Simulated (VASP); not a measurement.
# ScIn (P4/mmm) in VASP: single point with r2SCAN

Aim: the single point of ScIn with r2SCAN.

All numbers are computed with VASP 6.6.1; they aren't measurements. Logs are shortened: lines on timing, memory, paths and dates and some standing lists are left out, and cuts for length are marked.

### Step 1. The cell of the first run

The structure is tetragonal, space group P4/mmm (No. 123). Conventional cell: a = 3.122 Å, b = 3.122 Å, c = 4.292 Å, α = 90.00°, β = 90.00°, γ = 90.00°. Sc (site symmetry 4/mmm) has 8 In at 3.08 Å and 4 Sc at 3.12 Å within 4.1 Å. In (site symmetry 4/mmm) has 8 Sc at 3.08 Å and 4 In at 3.12 Å within 4.1 Å.

### Step 2. Single point, r2SCAN, collinear spin (20.92 Å³/atom)

The input, POSCAR:

```
ScIn
1.0
    3.1223635640      0.0000000000      0.0000000000
    0.0000000000      3.1223635640      0.0000000000
    0.0000000000      0.0000000000      4.2919677876
Sc In
1 1
Direct
    0.0000000000      0.0000000000      0.0000000000
    0.5000000000      0.5000000000      0.5000000000
```

The input, INCAR.step1:

```
SYSTEM = ScIn
PREC = Accurate
ENCUT = 520
ISMEAR = 0
SIGMA = 0.1
LREAL = .FALSE.
LASPH = .TRUE.
NELM = 150
ISPIN = 2
MAGMOM = 0.41 0
LMAXMIX = 4
NBANDS = 23
GGA = PE
ALGO = Normal
EDIFF = 1E-4
LWAVE = .TRUE.
LCHARG = .FALSE.
```

The input, INCAR.step2:

```
SYSTEM = ScIn
PREC = Accurate
ENCUT = 520
EDIFF = 1E-6
ISMEAR = 0
SIGMA = 0.1
LREAL = .FALSE.
LASPH = .TRUE.
NELM = 150
ALGO = Normal
ISIF = 2
LWAVE = .FALSE.
LCHARG = .FALSE.
ISPIN = 2
MAGMOM = 0.41 0
LORBIT = 11
LMAXMIX = 4
METAGGA = R2SCAN
LMIXTAU = .TRUE.
NBANDS = 23
ISTART = 1
```

The input, KPOINTS:

```
Automatic mesh
0
G
  14 14 10
  0 0 0
```

Potentials or basis: VASP PAW PBE potentials, release 64 (Sc_sv, In_d).

On the command line:

```bash
cat potpaw_PBE.64/Sc_sv/POTCAR potpaw_PBE.64/In_d/POTCAR > POTCAR
cp INCAR.step1 INCAR
mpirun -np 1 vasp_std > vasp.out
cp INCAR.step2 INCAR
mpirun -np 1 vasp_std > vasp.out
```

OUTCAR:

```text
SYSTEM = ScIn
   PREC = Accurate
   ENCUT = 520
   EDIFF = 1E-6
   ISMEAR = 0
   LREAL = .FALSE.
   LASPH = .TRUE.
   NELM = 150
   ISIF = 2
   ISPIN = 2
   LORBIT = 11
   METAGGA = R2SCAN
   ISTART = 1

 ion  position               nearest neighbor table
   1  0.000  0.000  0.000-   2 3.08   2 3.08   2 3.08   2 3.08   2 3.08   2 3.08   2 3.08   2 3.08

   2  0.500  0.500  0.500-   1 3.08   1 3.08   1 3.08   1 3.08   1 3.08   1 3.08   1 3.08   1 3.08

  LATTYP: Found a simple tetragonal cell.
 ALAT       =     3.1223635640
 C/A-ratio  =     1.3745893774

  Lattice vectors:

 A1 = (   3.1223635640,   0.0000000000,   0.0000000000)
 A2 = (   0.0000000000,   3.1223635640,   0.0000000000)
 A3 = (   0.0000000000,   0.0000000000,   4.2919677876)

Analysis of symmetry for initial positions (statically):
=====================================================================
 Subroutine PRICEL returns:
 Original cell was already a primitive cell.

 Routine SETGRP: Setting up the symmetry group for a
 simple tetragonal supercell.

 Subroutine GETGRP returns: Found 16 space group operations
 (whereof 16 operations were pure point group operations)
 out of a pool of 16 trial point group operations.

The static configuration has the point symmetry D_4h.

Analysis of symmetry for dynamics (positions and initial velocities):
=====================================================================
 Subroutine PRICEL returns:
 Original cell was already a primitive cell.

 Routine SETGRP: Setting up the symmetry group for a
 simple tetragonal supercell.

 Subroutine GETGRP returns: Found 16 space group operations
 (whereof 16 operations were pure point group operations)
 out of a pool of 16 trial point group operations.

The dynamic configuration has the point symmetry D_4h.

Analysis of structural, dynamic, and magnetic symmetry:
=====================================================================
 Subroutine PRICEL returns:
 Original cell was already a primitive cell.

 Routine SETGRP: Setting up the symmetry group for a
 simple tetragonal supercell.

 Subroutine GETGRP returns: Found 16 space group operations
 (whereof 16 operations were pure point group operations)
 out of a pool of 16 trial point group operations.

The overall configuration has the point symmetry D_4h.

 Subroutine INISYM returns: Found 16 space group operations
 (whereof 16 operations are pure point group operations),
 and found     1 'primitive' translations

----------------------------------------------------------------------------------------

                                     Primitive cell

  volume of cell :      41.8431

  direct lattice vectors                    reciprocal lattice vectors
     3.122363564  0.000000000  0.000000000     0.320270199  0.000000000  0.000000000
     0.000000000  3.122363564  0.000000000     0.000000000  0.320270199  0.000000000
     0.000000000  0.000000000  4.291967788     0.000000000  0.000000000  0.232993361

  length of vectors
     3.122363564  3.122363564  4.291967788     0.320270199  0.320270199  0.232993361

  position of ions in fractional coordinates (direct lattice)
     0.000000000  0.000000000  0.000000000
     0.500000000  0.500000000  0.500000000

  ion indices of the primitive-cell ions
   primitive index   ion index
                 1           1
                 2           2

----------------------------------------------------------------------------------------

 KPOINTS: Automatic mesh

Automatic generation of k-mesh.
 Grid dimensions read from file:
 generate k-points for:   14   14   10

 Generating k-lattice:

  Cartesian coordinates                     Fractional coordinates (reciprocal lattice)
     0.022876443  0.000000000  0.000000000     0.071428571  0.000000000  0.000000000
     0.000000000  0.022876443  0.000000000     0.000000000  0.071428571  0.000000000
     0.000000000  0.000000000  0.023299336     0.000000000  0.000000000  0.100000000

  Length of vectors
     0.022876443  0.022876443  0.023299336

  Shift w.r.t. Gamma in fractional coordinates (k-lattice)
     0.000000000  0.000000000  0.000000000

 Subroutine IBZKPT returns following result:
 ===========================================

 Found    216 irreducible k-points:

 Following reciprocal coordinates:
            Coordinates               Weight
  0.000000  0.000000  0.000000      1.000000
  0.071429  0.000000  0.000000      4.000000
  0.142857  0.000000  0.000000      4.000000
  0.214286  0.000000  0.000000      4.000000
  0.285714  0.000000  0.000000      4.000000
  0.357143  0.000000  0.000000      4.000000
[... 16 lines left out ...]
  0.285714  0.214286  0.000000      8.000000
  0.357143  0.214286  0.000000      8.000000
 [... further k-points ...]
   k-points           NKPTS =    216   k-points in BZ     NKDIM =    216   number of bands    NBANDS=     23
   number of dos      NEDOS =    301   number of ions     NIONS =      2
   total plane-waves  NPLWV =  18432
   dimension x,y,z NGX =    24 NGY =   24 NGZ =   32
   dimension x,y,z NGXF=    48 NGYF=   48 NGZF=   64
   ions per type =               1   1
   NGX,Y,Z   is equivalent  to a cutoff of  12.78, 12.78, 12.39 a.u.
   NGXF,Y,Z  is equivalent  to a cutoff of  25.56, 25.56, 24.79 a.u.
 SYSTEM =  ScIn
   PREC   = accura    normal or accurate (medium, high low for compatibility)
   ISTART =      1    job   : 0-new  1-cont  2-samecut
   ICHARG =      0    charge: 1-file 2-atom 10-const
   ISPIN  =      2    spin polarized calculation?
   LNONCOLLINEAR =      F non collinear calculations
   LSORBIT =      F    spin-orbit coupling
   LASPH  =      T    aspherical Exc in radial PAW
   ENCUT  =  520.0 eV  38.22 Ry    6.18 a.u.   5.81  5.81  7.98*2*pi/ulx,y,z
   NELM   =    150;   NELMIN=  2; NELMDL=  0     # of ELM steps
   EDIFF  = 0.1E-05   stopping-criterion for ELM
   LREAL  =      F    real-space projection
[... 7 lines left out ...]
   TEBEG  =    0.0;   TEEND  =   0.0 temperature during run
   PSTRESS=    0.0 pullay stress
   NELECT =      24.0000    total number of electrons
   NUPDOWN=      -1.0000    fix difference up-down
   EMIN   =  10.00;   EMAX   =-10.00  energy-range for DOS
   EFERMI =   0.00;   METHOD = LEGACY
   ISMEAR =     0;   SIGMA  =   0.10  broadening in eV -4-tet -1-fermi 0-gaus
   EFERMI_NEDOS =   21; number of points for ismear=-14 and -15
   IALGO  =     38    algorithm
   IMIX   =      4    mixing-type and parameters
     AMIX     =   0.40;   BMIX     =  1.00
     AMIX_MAG =   1.60;   BMIX_MAG =  1.00
  volume/ion in A,a.u.               =      20.92       141.19
  Fermi-wavevector in a.u.,A,eV,Ry     =   1.360204  2.570413 25.172894  1.850155
  Thomas-Fermi vector in A             =   2.486886
   LORBIT       =     11    0 simple, 1 ext, 2 COOP (PROOUT), +10 PAW based schemes
   METAGGA = R2SCAN    functional components
   LHFCALC =     F    Hartree Fock is set to
   AEXX    =    0.0000 exact exchange contribution
   IVDW    =     0    specifies the selected vdW correction
   LEPSILON=     F    determine dielectric tensor
   LRPA    =     F    only Hartree local field effects (RPA)
 spin polarized calculation
 Gauss-broadening in eV      SIGMA  =   0.10
  energy-cutoff  :      520.00
  volume of cell :       41.84
 maximum number of plane-waves:      1148
 NGX is ok and might be reduce to    24
   NGX = 11   NGY = 11   NGZ = 15

 number of electron      24.0000002 magnetization       0.4717168

 Free energy of the ion-electron system (eV)
  ---------------------------------------------------
  ext. energy  EPLUGINS =         0.00000000
  ---------------------------------------------------
  free energy    TOTEN  =       -35.02878835 eV

  energy without entropy =      -35.02370904  energy(sigma->0) =      -35.02624869

 E-fermi :   7.4923     XC(G=0): -11.8233

 val. band max:        7.4921956025   @ k =   0.5000   0.0714   0.1000
 cond. band min:       7.4979150222   @ k =   0.3571   0.2857   0.0000
 fundamental gap:      0.0057194198
 Fermi energy:         7.4923422523

 spin component 1

 k-point     1 :       0.0000    0.0000    0.0000
  band No.  band energies     occupation
      1     -44.2627      1.00000
      2     -21.9549      1.00000
      3     -21.7872      1.00000
      4     -21.7872      1.00000
      5      -7.7787      1.00000
      6      -7.5039      1.00000
[... 15 lines left out ...]
     22      20.5976      0.00000
     23      24.2012      0.00000

 k-point     2 :       0.0714    0.0000    0.0000
  band No.  band energies     occupation
      1     -44.2608      1.00000
      2     -21.9529      1.00000
      3     -21.8061      1.00000
      4     -21.7857      1.00000
      5      -7.7608      1.00000
      6      -7.4928      1.00000
[... 564 lines left out ...]
 k-point    24 :       0.3571    0.2143    0.0000
  band No.  band energies     occupation
      1     -44.2164      1.00000
      2     -22.0723      1.00000
      3     -21.9052      1.00000
      4     -21.9025      1.00000
      5      -7.4248      1.00000
      6      -7.4220      1.00000
[... 15 lines left out ...]
     22      18.5672      0.00000
     23      21.8557      0.00000

 [... further k-points ...]

 spin component 2

 k-point     1 :       0.0000    0.0000    0.0000
  band No.  band energies     occupation
      1     -43.9164      1.00000
      2     -21.7604      1.00000
      3     -21.3732      1.00000
      4     -21.3732      1.00000
      5      -7.7753      1.00000
      6      -7.5083      1.00000
[... 15 lines left out ...]
     22      21.0281      0.00000
     23      24.4282      0.00000

 k-point     2 :       0.0714    0.0000    0.0000
  band No.  band energies     occupation
      1     -43.9147      1.00000
      2     -21.7585      1.00000
      3     -21.3897      1.00000
      4     -21.3717      1.00000
      5      -7.7574      1.00000
      6      -7.4972      1.00000
[... 564 lines left out ...]
 k-point    24 :       0.3571    0.2143    0.0000
  band No.  band energies     occupation
      1     -43.8764      1.00000
      2     -21.7131      1.00000
      3     -21.6189      1.00000
      4     -21.4689      1.00000
      5      -7.4279      1.00000
      6      -7.4234      1.00000
[... 15 lines left out ...]
     22      19.1194      0.00000
     23      22.0132      0.00000

 [... further k-points ...]

------------------------ aborting loop because EDIFF is reached ----------------------------------------

  FORCE on cell =-STRESS in cart. coord.  units (eV):
  Direction    XX          YY          ZZ          XY          YZ          ZX
  --------------------------------------------------------------------------------------
  -------------------------------------------------------------------------------------
  Total        1.4049891      1.4049891      1.3959636      0.0000000     -0.0000000      0.0000000
  in kB       53.7972596     53.7972596     53.4516686      0.0000000     -0.0000000      0.0000000
  external PRESSURE =      53.6820626 kB  Pullay stress =       0.0000000 kB

 VOLUME and BASIS-vectors are now :
 -----------------------------------------------------------------------------
  energy-cutoff  :      520.00
  volume of cell :       41.84
      direct lattice vectors                 reciprocal lattice vectors
     3.122363564  0.000000000  0.000000000     0.320270199  0.000000000  0.000000000
     0.000000000  3.122363564  0.000000000     0.000000000  0.320270199  0.000000000
     0.000000000  0.000000000  4.291967788     0.000000000  0.000000000  0.232993361

 POSITION                                       TOTAL-FORCE (eV/Angst)
 -----------------------------------------------------------------------------------
      0.00000      0.00000      0.00000         0.000000      0.000000      0.000000
      1.56118      1.56118      2.14598         0.000000      0.000000      0.000000
 -----------------------------------------------------------------------------------
    total drift:                                0.000000      0.000000     -0.000000

  FREE ENERGIE OF THE ION-ELECTRON SYSTEM (eV)
  ---------------------------------------------------
  free  energy   TOTEN  =       -35.0287883463 eV

  energy  without entropy=      -35.0237090435  energy(sigma->0) =      -35.02624869

 total charge

# of ion       s       p       d       tot
------------------------------------------
    1        2.192   6.128   1.111   9.432
    2        0.881   0.936   9.829  11.645
--------------------------------------------------
tot          3.073   7.064  10.940  21.077

 magnetization (x)

# of ion       s       p       d       tot
------------------------------------------
    1        0.021   0.018   0.321   0.360
    2       -0.010  -0.020   0.009  -0.021
--------------------------------------------------
tot          0.011  -0.002   0.330   0.338
```

Wall time 19 min (1 thread of Oxide Virtual Turin-like, shared host); peak memory 0.38 GiB.

What came out:

| Property | Result |
| --- | --- |
| Free energy | -35.0288 eV |
| Pressure | 5.4 GPa |
| Net moment | 0.47 μB per cell |
| Site moments | Sc +0.36; In -0.02 μB |
| Valence electrons inside the program's atomic spheres | Sc 9.43; In 11.64 |

Levels at points of the mesh, in eV from the Fermi level:
Spin up:
| k point | band 10 | band 11 | band 12 | band 13 | band 14 | band 15 |
| --- | --- | --- | --- | --- | --- | --- |
| (0.00, 0.00, 0.00) | -9.54 | -1.07 | -0.64 | -0.39 | 2.88 | 2.88 |
| (0.50, 0.00, 0.00) | -5.50 | -4.63 | -1.26 | -0.09 | 2.17 | 3.00 |
| (0.50, 0.50, 0.00) | -3.34 | -1.22 | -1.22 | 0.89 | 0.98 | 0.98 |
| (0.00, 0.00, 0.50) | -8.11 | -5.41 | -0.66 | 1.43 | 2.09 | 2.09 |
| (0.50, 0.00, 0.50) | -5.42 | -3.08 | -1.79 | -0.93 | 2.44 | 2.49 |
| (0.50, 0.50, 0.50) | -2.31 | -2.31 | -2.20 | -0.27 | 2.72 | 4.08 |
Spin down:
```tsv
k point	band 8	band 9	band 10	band 11	band 12	band 13	band 14	band 15	band 16	band 17
(0.00, 0.00, 0.00)	-14.73	-14.65	-9.47	-0.39	-0.39	0.80	3.05	3.05	3.91	6.83
(0.50, 0.00, 0.00)	-14.70	-14.62	-5.50	-4.43	-1.14	0.96	2.25	3.18	5.10	5.94
(0.50, 0.50, 0.00)	-14.68	-14.41	-3.43	-1.04	-1.04	1.06	1.25	1.25	4.04	5.10
(0.00, 0.00, 0.50)	-14.72	-14.64	-8.15	-4.98	0.80	1.82	2.21	2.21	3.89	9.87
(0.50, 0.00, 0.50)	-14.71	-14.59	-5.44	-3.06	-1.61	0.30	2.58	2.72	3.11	4.27
(0.50, 0.50, 0.50)	-14.61	-14.41	-2.25	-2.20	-2.20	-0.40	3.01	4.29	4.99	4.99
```

Caveat: the cell stands under pressure; a moment this small can come from the mesh or the smearing; the PAW data sets were made with another functional, which shifts forces and pressure a little; spin-orbit coupling is left out, which moves the levels of the heavy elements.
